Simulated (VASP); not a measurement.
# MgZrF6 (P1) in VASP: single point with PBEsol

Aim: the single point of MgZrF6 with PBEsol.

All numbers are computed with VASP 6.6.1; they aren't measurements. Logs are shortened: lines on timing, memory, paths and dates and some standing lists are left out, and cuts for length are marked.

## 1. The cell of the first run

The typed cell holds 8 atoms: a = 5.510 Å, b = 5.291 Å, c = 5.381 Å, α = 59.96°, β = 62.24°, γ = 61.41°.

## 2. Single point, PBEsol (atoms moved at random and the cell strained at random)

The input, INCAR:

```
PREC     = Accurate       # precision mode
ENCUT    = 520            # plane-wave cutoff, eV
EDIFF    = 1E-7           # SCF threshold, eV
ISMEAR   = 0              # smearing method
SIGMA    = 0.02           # smearing width, eV
LREAL    = False          # projectors in reciprocal space
LASPH    = True           # aspherical terms in the spheres
NELM     = 80             # most SCF steps
ALGO     = Normal         # electronic algorithm
ISIF     = 2              # what is computed and relaxed
LWAVE    = False          # write WAVECAR
LCHARG   = False          # write CHGCAR
GGA      = PS             # functional
NBANDS   = 38             # bands
```

The input, KPOINTS:

```
Automatic mesh
0
Gamma
  6 6 6
```

The input, POSCAR:

```
MgZrF6
1.0
   -0.1673371744      3.8862822478      3.9030717975
    3.7608591273      0.0141973389      3.7215372841
    3.8328029459      3.7766915530     -0.0577464796
Mg Zr F
1 1 6
Direct
    0.4899198011      0.5151052533      0.4986935862
   -0.0008061652      0.0131506475     -0.0108186612
    0.7436185831      0.2290018916      0.2674671282
    0.2196589013      0.7569660703      0.7606872184
    0.2660829815      0.7485182618      0.2341397840
    0.7618582265      0.2572239410      0.7338242406
    0.2541434623      0.2532457730      0.7520500927
    0.7655267168      0.7267881614      0.2639566112
```

Potentials or basis: VASP PAW PBE potentials, release 64 (Mg, Zr_sv, F).

The run is started by

```console
$ cat potpaw_PBE.64/Mg/POTCAR potpaw_PBE.64/Zr_sv/POTCAR potpaw_PBE.64/F/POTCAR > POTCAR
$ mpirun -np 1 vasp_std > vasp.out
```

OUTCAR:

```text
PREC = Accurate
   ENCUT = 520
   EDIFF = 1E-7
   ISMEAR = 0
   LREAL = False
   LASPH = True
   NELM = 80
   ISIF = 2
   GGA = PS

 ion  position               nearest neighbor table
   1  0.490  0.515  0.499-   5 1.87   8 1.89   7 1.91   6 1.95   4 1.97   3 2.01
   2  0.999  0.013  0.989-   4 1.88   6 1.88   7 1.91   3 1.93   5 1.96   8 2.00
   3  0.744  0.229  0.267-   2 1.93   1 2.01
   4  0.220  0.757  0.761-   2 1.88   1 1.97
   5  0.266  0.749  0.234-   1 1.87   2 1.96
   6  0.762  0.257  0.734-   2 1.88   1 1.95
   7  0.254  0.253  0.752-   2 1.91   1 1.91
   8  0.766  0.727  0.264-   1 1.89   2 2.00

  LATTYP: Found a triclinic cell.
 ALAT       =     5.2909453500
 B/A-ratio  =     1.0080128362
 C/A-ratio  =     1.0414885928
 COS(alpha) =     0.0047888504
 COS(beta)  =     0.4785118438
 COS(gamma) =     0.4869429247

  Lattice vectors:

 A1 = (  -3.7608591273,  -0.0141973389,  -3.7215372841)
 A2 = (   0.0719438186,   3.7624942141,  -3.7792837637)
 A3 = (   0.1673371744,  -3.8862822478,  -3.9030717975)

Analysis of symmetry for initial positions (statically):
=====================================================================
 Subroutine PRICEL returns:
 Original cell was already a primitive cell.

 Routine SETGRP: Setting up the symmetry group for a
 triclinic supercell.

 Subroutine GETGRP returns: Found  1 space group operations
 (whereof  1 operations were pure point group operations)
 out of a pool of  2 trial point group operations.

The static configuration has the point symmetry C_1 .

Analysis of symmetry for dynamics (positions and initial velocities):
=====================================================================
 Subroutine PRICEL returns:
 Original cell was already a primitive cell.

 Routine SETGRP: Setting up the symmetry group for a
 triclinic supercell.

 Subroutine GETGRP returns: Found  1 space group operations
 (whereof  1 operations were pure point group operations)
 out of a pool of  2 trial point group operations.

The dynamic configuration has the point symmetry C_1 .

 Subroutine INISYM returns: Found  1 space group operations
 (whereof  1 operations are pure point group operations),
 and found     1 'primitive' translations

----------------------------------------------------------------------------------------

                                     Primitive cell

  volume of cell :     113.8550

  direct lattice vectors                    reciprocal lattice vectors
    -0.167337174  3.886282248  3.903071797    -0.123454550  0.127188924  0.124273759
     3.760859127  0.014197339  3.721537284     0.131440138 -0.131307729  0.136378152
     3.832802946  3.776691553 -0.057746480     0.126542801  0.134395980 -0.128392564

  length of vectors
     5.510459227  5.290945350  5.381181298     0.216476363  0.230471755  0.224855532

  position of ions in fractional coordinates (direct lattice)
     0.489919801  0.515105253  0.498693586
     0.999193835  0.013150647  0.989181339
     0.743618583  0.229001892  0.267467128
     0.219658901  0.756966070  0.760687218
     0.266082981  0.748518262  0.234139784
     0.761858227  0.257223941  0.733824241
     0.254143462  0.253245773  0.752050093
     0.765526717  0.726788161  0.263956611

  ion indices of the primitive-cell ions
   primitive index   ion index
                 1           1
                 2           2
                 3           3
                 4           4
                 5           5
                 6           6
                 7           7
                 8           8

----------------------------------------------------------------------------------------

 KPOINTS: Automatic mesh

Automatic generation of k-mesh.
 Grid dimensions read from file:
 generate k-points for:    6    6    6

 Generating k-lattice:

  Cartesian coordinates                     Fractional coordinates (reciprocal lattice)
    -0.020575758  0.021198154  0.020712293     0.166666667  0.000000000  0.000000000
     0.021906690 -0.021884622  0.022729692     0.000000000  0.166666667 -0.000000000
     0.021090467  0.022399330 -0.021398761     0.000000000  0.000000000  0.166666667

  Length of vectors
     0.036079394  0.038411959  0.037475922

  Shift w.r.t. Gamma in fractional coordinates (k-lattice)
     0.000000000  0.000000000  0.000000000

 Subroutine IBZKPT returns following result:
 ===========================================

 Found    112 irreducible k-points:

 Following reciprocal coordinates:
            Coordinates               Weight
  0.000000  0.000000  0.000000      1.000000
  0.166667 -0.000000 -0.000000      2.000000
  0.333333 -0.000000 -0.000000      2.000000
  0.500000 -0.000000 -0.000000      1.000000
  0.000000  0.166667  0.000000      2.000000
  0.166667  0.166667  0.000000      2.000000
[... 16 lines left out ...]
  0.333333  0.000000  0.166667      2.000000
  0.500000  0.000000  0.166667      2.000000
 [... further k-points ...]
   k-points           NKPTS =    112   k-points in BZ     NKDIM =    112   number of bands    NBANDS=     38
   number of dos      NEDOS =    301   number of ions     NIONS =      8
   total plane-waves  NPLWV =  67200
   dimension x,y,z NGX =    42 NGY =   40 NGZ =   40
   dimension x,y,z NGXF=    84 NGYF=   80 NGZF=   80
   ions per type =               1   1   6
   NGX,Y,Z   is equivalent  to a cutoff of  12.67, 12.57, 12.36 a.u.
   NGXF,Y,Z  is equivalent  to a cutoff of  25.34, 25.14, 24.72 a.u.
 SYSTEM =  unknown system
   PREC   = accura    normal or accurate (medium, high low for compatibility)
   ISTART =      0    job   : 0-new  1-cont  2-samecut
   ICHARG =      2    charge: 1-file 2-atom 10-const
   ISPIN  =      1    spin polarized calculation?
   LNONCOLLINEAR =      F non collinear calculations
   LSORBIT =      F    spin-orbit coupling
   LASPH  =      T    aspherical Exc in radial PAW
   ENCUT  =  520.0 eV  38.22 Ry    6.18 a.u.  10.25  9.84 10.01*2*pi/ulx,y,z
   NELM   =     80;   NELMIN=  2; NELMDL= -5     # of ELM steps
   EDIFF  = 0.1E-06   stopping-criterion for ELM
   LREAL  =      F    real-space projection
   EDIFFG = 0.1E-05   stopping-criterion for IOM
   NSW    =      0    number of steps for IOM
   IBRION =     -1    ionic relax: 0-MD 1-quasi-New 2-CG
   NFREE  =      0    steps in history (QN), initial steepest desc. (CG)
   ISIF   =      2    stress and relaxation
   ISYM   =      2    0-nonsym 1-usesym 2-fastsym
   POTIM  = 0.5000    time-step for ionic-motion
   TEBEG  =    0.0;   TEEND  =   0.0 temperature during run
   PSTRESS=    0.0 pullay stress
   NELECT =      56.0000    total number of electrons
   NUPDOWN=      -1.0000    fix difference up-down
   EMIN   =  10.00;   EMAX   =-10.00  energy-range for DOS
   EFERMI =   0.00;   METHOD = LEGACY
   ISMEAR =     0;   SIGMA  =   0.02  broadening in eV -4-tet -1-fermi 0-gaus
   EFERMI_NEDOS =   21; number of points for ismear=-14 and -15
   IALGO  =     38    algorithm
   IMIX   =      4    mixing-type and parameters
     AMIX     =   0.40;   BMIX     =  1.00
     AMIX_MAG =   1.60;   BMIX_MAG =  1.00
  volume/ion in A,a.u.               =      14.23        96.04
  Fermi-wavevector in a.u.,A,eV,Ry     =   1.292271  2.442037 22.721230  1.669963
  Thomas-Fermi vector in A             =   2.423989
   LORBIT       =      0    0 simple, 1 ext, 2 COOP (PROOUT), +10 PAW based schemes
   GGA     = PS    functional components
   LHFCALC =     F    Hartree Fock is set to
   AEXX    =    0.0000 exact exchange contribution
   IVDW    =     0    specifies the selected vdW correction
   LEPSILON=     F    determine dielectric tensor
   LRPA    =     F    only Hartree local field effects (RPA)
 non-spin polarized calculation
 Gauss-broadening in eV      SIGMA  =   0.02
  energy-cutoff  :      520.00
  volume of cell :      113.86
 maximum number of plane-waves:      3085
 NGX is ok and might be reduce to    42
   NGX = 21   NGY = 19   NGZ = 21

 number of electron      55.9999999 magnetization

 Free energy of the ion-electron system (eV)
  ---------------------------------------------------
  ext. energy  EPLUGINS =         0.00000000
  ---------------------------------------------------
  free energy    TOTEN  =       -51.22160395 eV

  energy without entropy =      -51.22160395  energy(sigma->0) =      -51.22160395

 E-fermi :  -2.0187     XC(G=0):  -8.7550

 val. band max:       -2.1050169291   @ k =   0.0000   0.0000   0.0000
 cond. band min:       5.4022562887   @ k =   0.0000   0.0000   0.0000
 fundamental gap:      7.5072732178
 Fermi energy:        -2.0187257337

 k-point     1 :       0.0000    0.0000    0.0000
  band No.  band energies     occupation
      1     -47.4130      2.00000
      2     -26.8134      2.00000
      3     -26.7480      2.00000
      4     -26.5548      2.00000
      5     -22.5940      2.00000
      6     -22.3098      2.00000
[... 30 lines left out ...]
     37      12.9745      0.00000
     38      13.3151      0.00000

 k-point     2 :       0.1667   -0.0000   -0.0000
  band No.  band energies     occupation
      1     -47.4130      2.00000
      2     -26.8161      2.00000
      3     -26.7502      2.00000
      4     -26.5553      2.00000
      5     -22.5408      2.00000
      6     -22.3263      2.00000
[... 30 lines left out ...]
     37      12.8210      0.00000
     38      13.0040      0.00000

 k-point     3 :       0.3333   -0.0000   -0.0000
  band No.  band energies     occupation
      1     -47.4130      2.00000
      2     -26.8225      2.00000
      3     -26.7536      2.00000
      4     -26.5560      2.00000
      5     -22.4277      2.00000
      6     -22.3541      2.00000
[... 30 lines left out ...]
     37      12.7379      0.00000
[... 781 lines left out ...]
 k-point    23 :       0.3333    0.0000    0.1667
  band No.  band energies     occupation
      1     -47.4130      2.00000
      2     -26.8183      2.00000
      3     -26.7565      2.00000
      4     -26.5568      2.00000
      5     -22.4433      2.00000
      6     -22.3824      2.00000
[... 30 lines left out ...]
     37      12.0597      0.00000
     38      12.3625      0.00000

 k-point    24 :       0.5000    0.0000    0.1667
  band No.  band energies     occupation
      1     -47.4129      2.00000
      2     -26.8233      2.00000
      3     -26.7563      2.00000
      4     -26.5579      2.00000
      5     -22.4445      2.00000
      6     -22.3242      2.00000
[... 30 lines left out ...]
     37      12.1632      0.00000
     38      12.2946      0.00000

 [... further k-points ...]

------------------------ aborting loop because EDIFF is reached ----------------------------------------

  FORCE on cell =-STRESS in cart. coord.  units (eV):
  Direction    XX          YY          ZZ          XY          YZ          ZX
  --------------------------------------------------------------------------------------
  -------------------------------------------------------------------------------------
  Total       11.1306410     12.1842042      9.7754464      0.3815796     -0.3765818      0.7332762
  in kB      156.6313303    171.4571625    137.5609169      5.3696201     -5.2992917     10.3187252
  external PRESSURE =     155.2164699 kB  Pullay stress =       0.0000000 kB

 VOLUME and BASIS-vectors are now :
 -----------------------------------------------------------------------------
  energy-cutoff  :      520.00
  volume of cell :      113.86
      direct lattice vectors                 reciprocal lattice vectors
    -0.167337174  3.886282248  3.903071797    -0.123454550  0.127188924  0.124273759
     3.760859127  0.014197339  3.721537284     0.131440138 -0.131307729  0.136378152
     3.832802946  3.776691553 -0.057746480     0.126542801  0.134395980 -0.128392564

 POSITION                                       TOTAL-FORCE (eV/Angst)
 -----------------------------------------------------------------------------------
      3.76665      3.79469      3.80038        -0.361885      0.390241      0.073374
      3.67359      7.61917      3.89174         1.596916      1.292579     -1.428792
      1.76196      3.90330      3.73919         1.769901     -0.061168     -0.033283
      5.72565      3.73728      3.63049        -3.269973      0.021831      0.003835
      3.66796      1.92897      3.81066        -0.008368      0.974480      0.057498
      3.65250      5.73588      3.88848         0.235506     -2.468798     -0.229803
      3.79235      3.83153      1.89098         0.018157      0.066727      1.876725
      3.61694      3.98225      5.67743         0.019746     -0.215893     -0.319554
 -----------------------------------------------------------------------------------
    total drift:                                0.000090      0.000430      0.000540

  FREE ENERGIE OF THE ION-ELECTRON SYSTEM (eV)
  ---------------------------------------------------
  free  energy   TOTEN  =       -51.2216039477 eV

  energy  without entropy=      -51.2216039477  energy(sigma->0) =      -51.22160395
```

It took 4.2 min on 1 thread of Intel Xeon 6975P-C (Granite Rapids), shared host; peak memory 0.54 GiB.

Results:

| Quantity | Value |
| --- | --- |
| Free energy | -51.2216 eV |
| Pressure | 15.5 GPa |
| Largest force | 3.270 eV/Å |
| Band gap on the k mesh | 7.51 eV |

Forces on the atoms (eV/Å):
```
Mg  -0.362  0.390  0.073
Zr   1.597  1.293 -1.429
F    1.770 -0.061 -0.033
F   -3.270  0.022  0.004
F   -0.008  0.974  0.057
F    0.236 -2.469 -0.230
F    0.018  0.067  1.877
F    0.020 -0.216 -0.320
```

Caveat: the cell differs from its parent crystal (atoms moved at random and the cell strained at random); the cell stands under pressure; the PAW data sets were made with another functional, which shifts forces and pressure a little. A k mesh can miss the band edges.
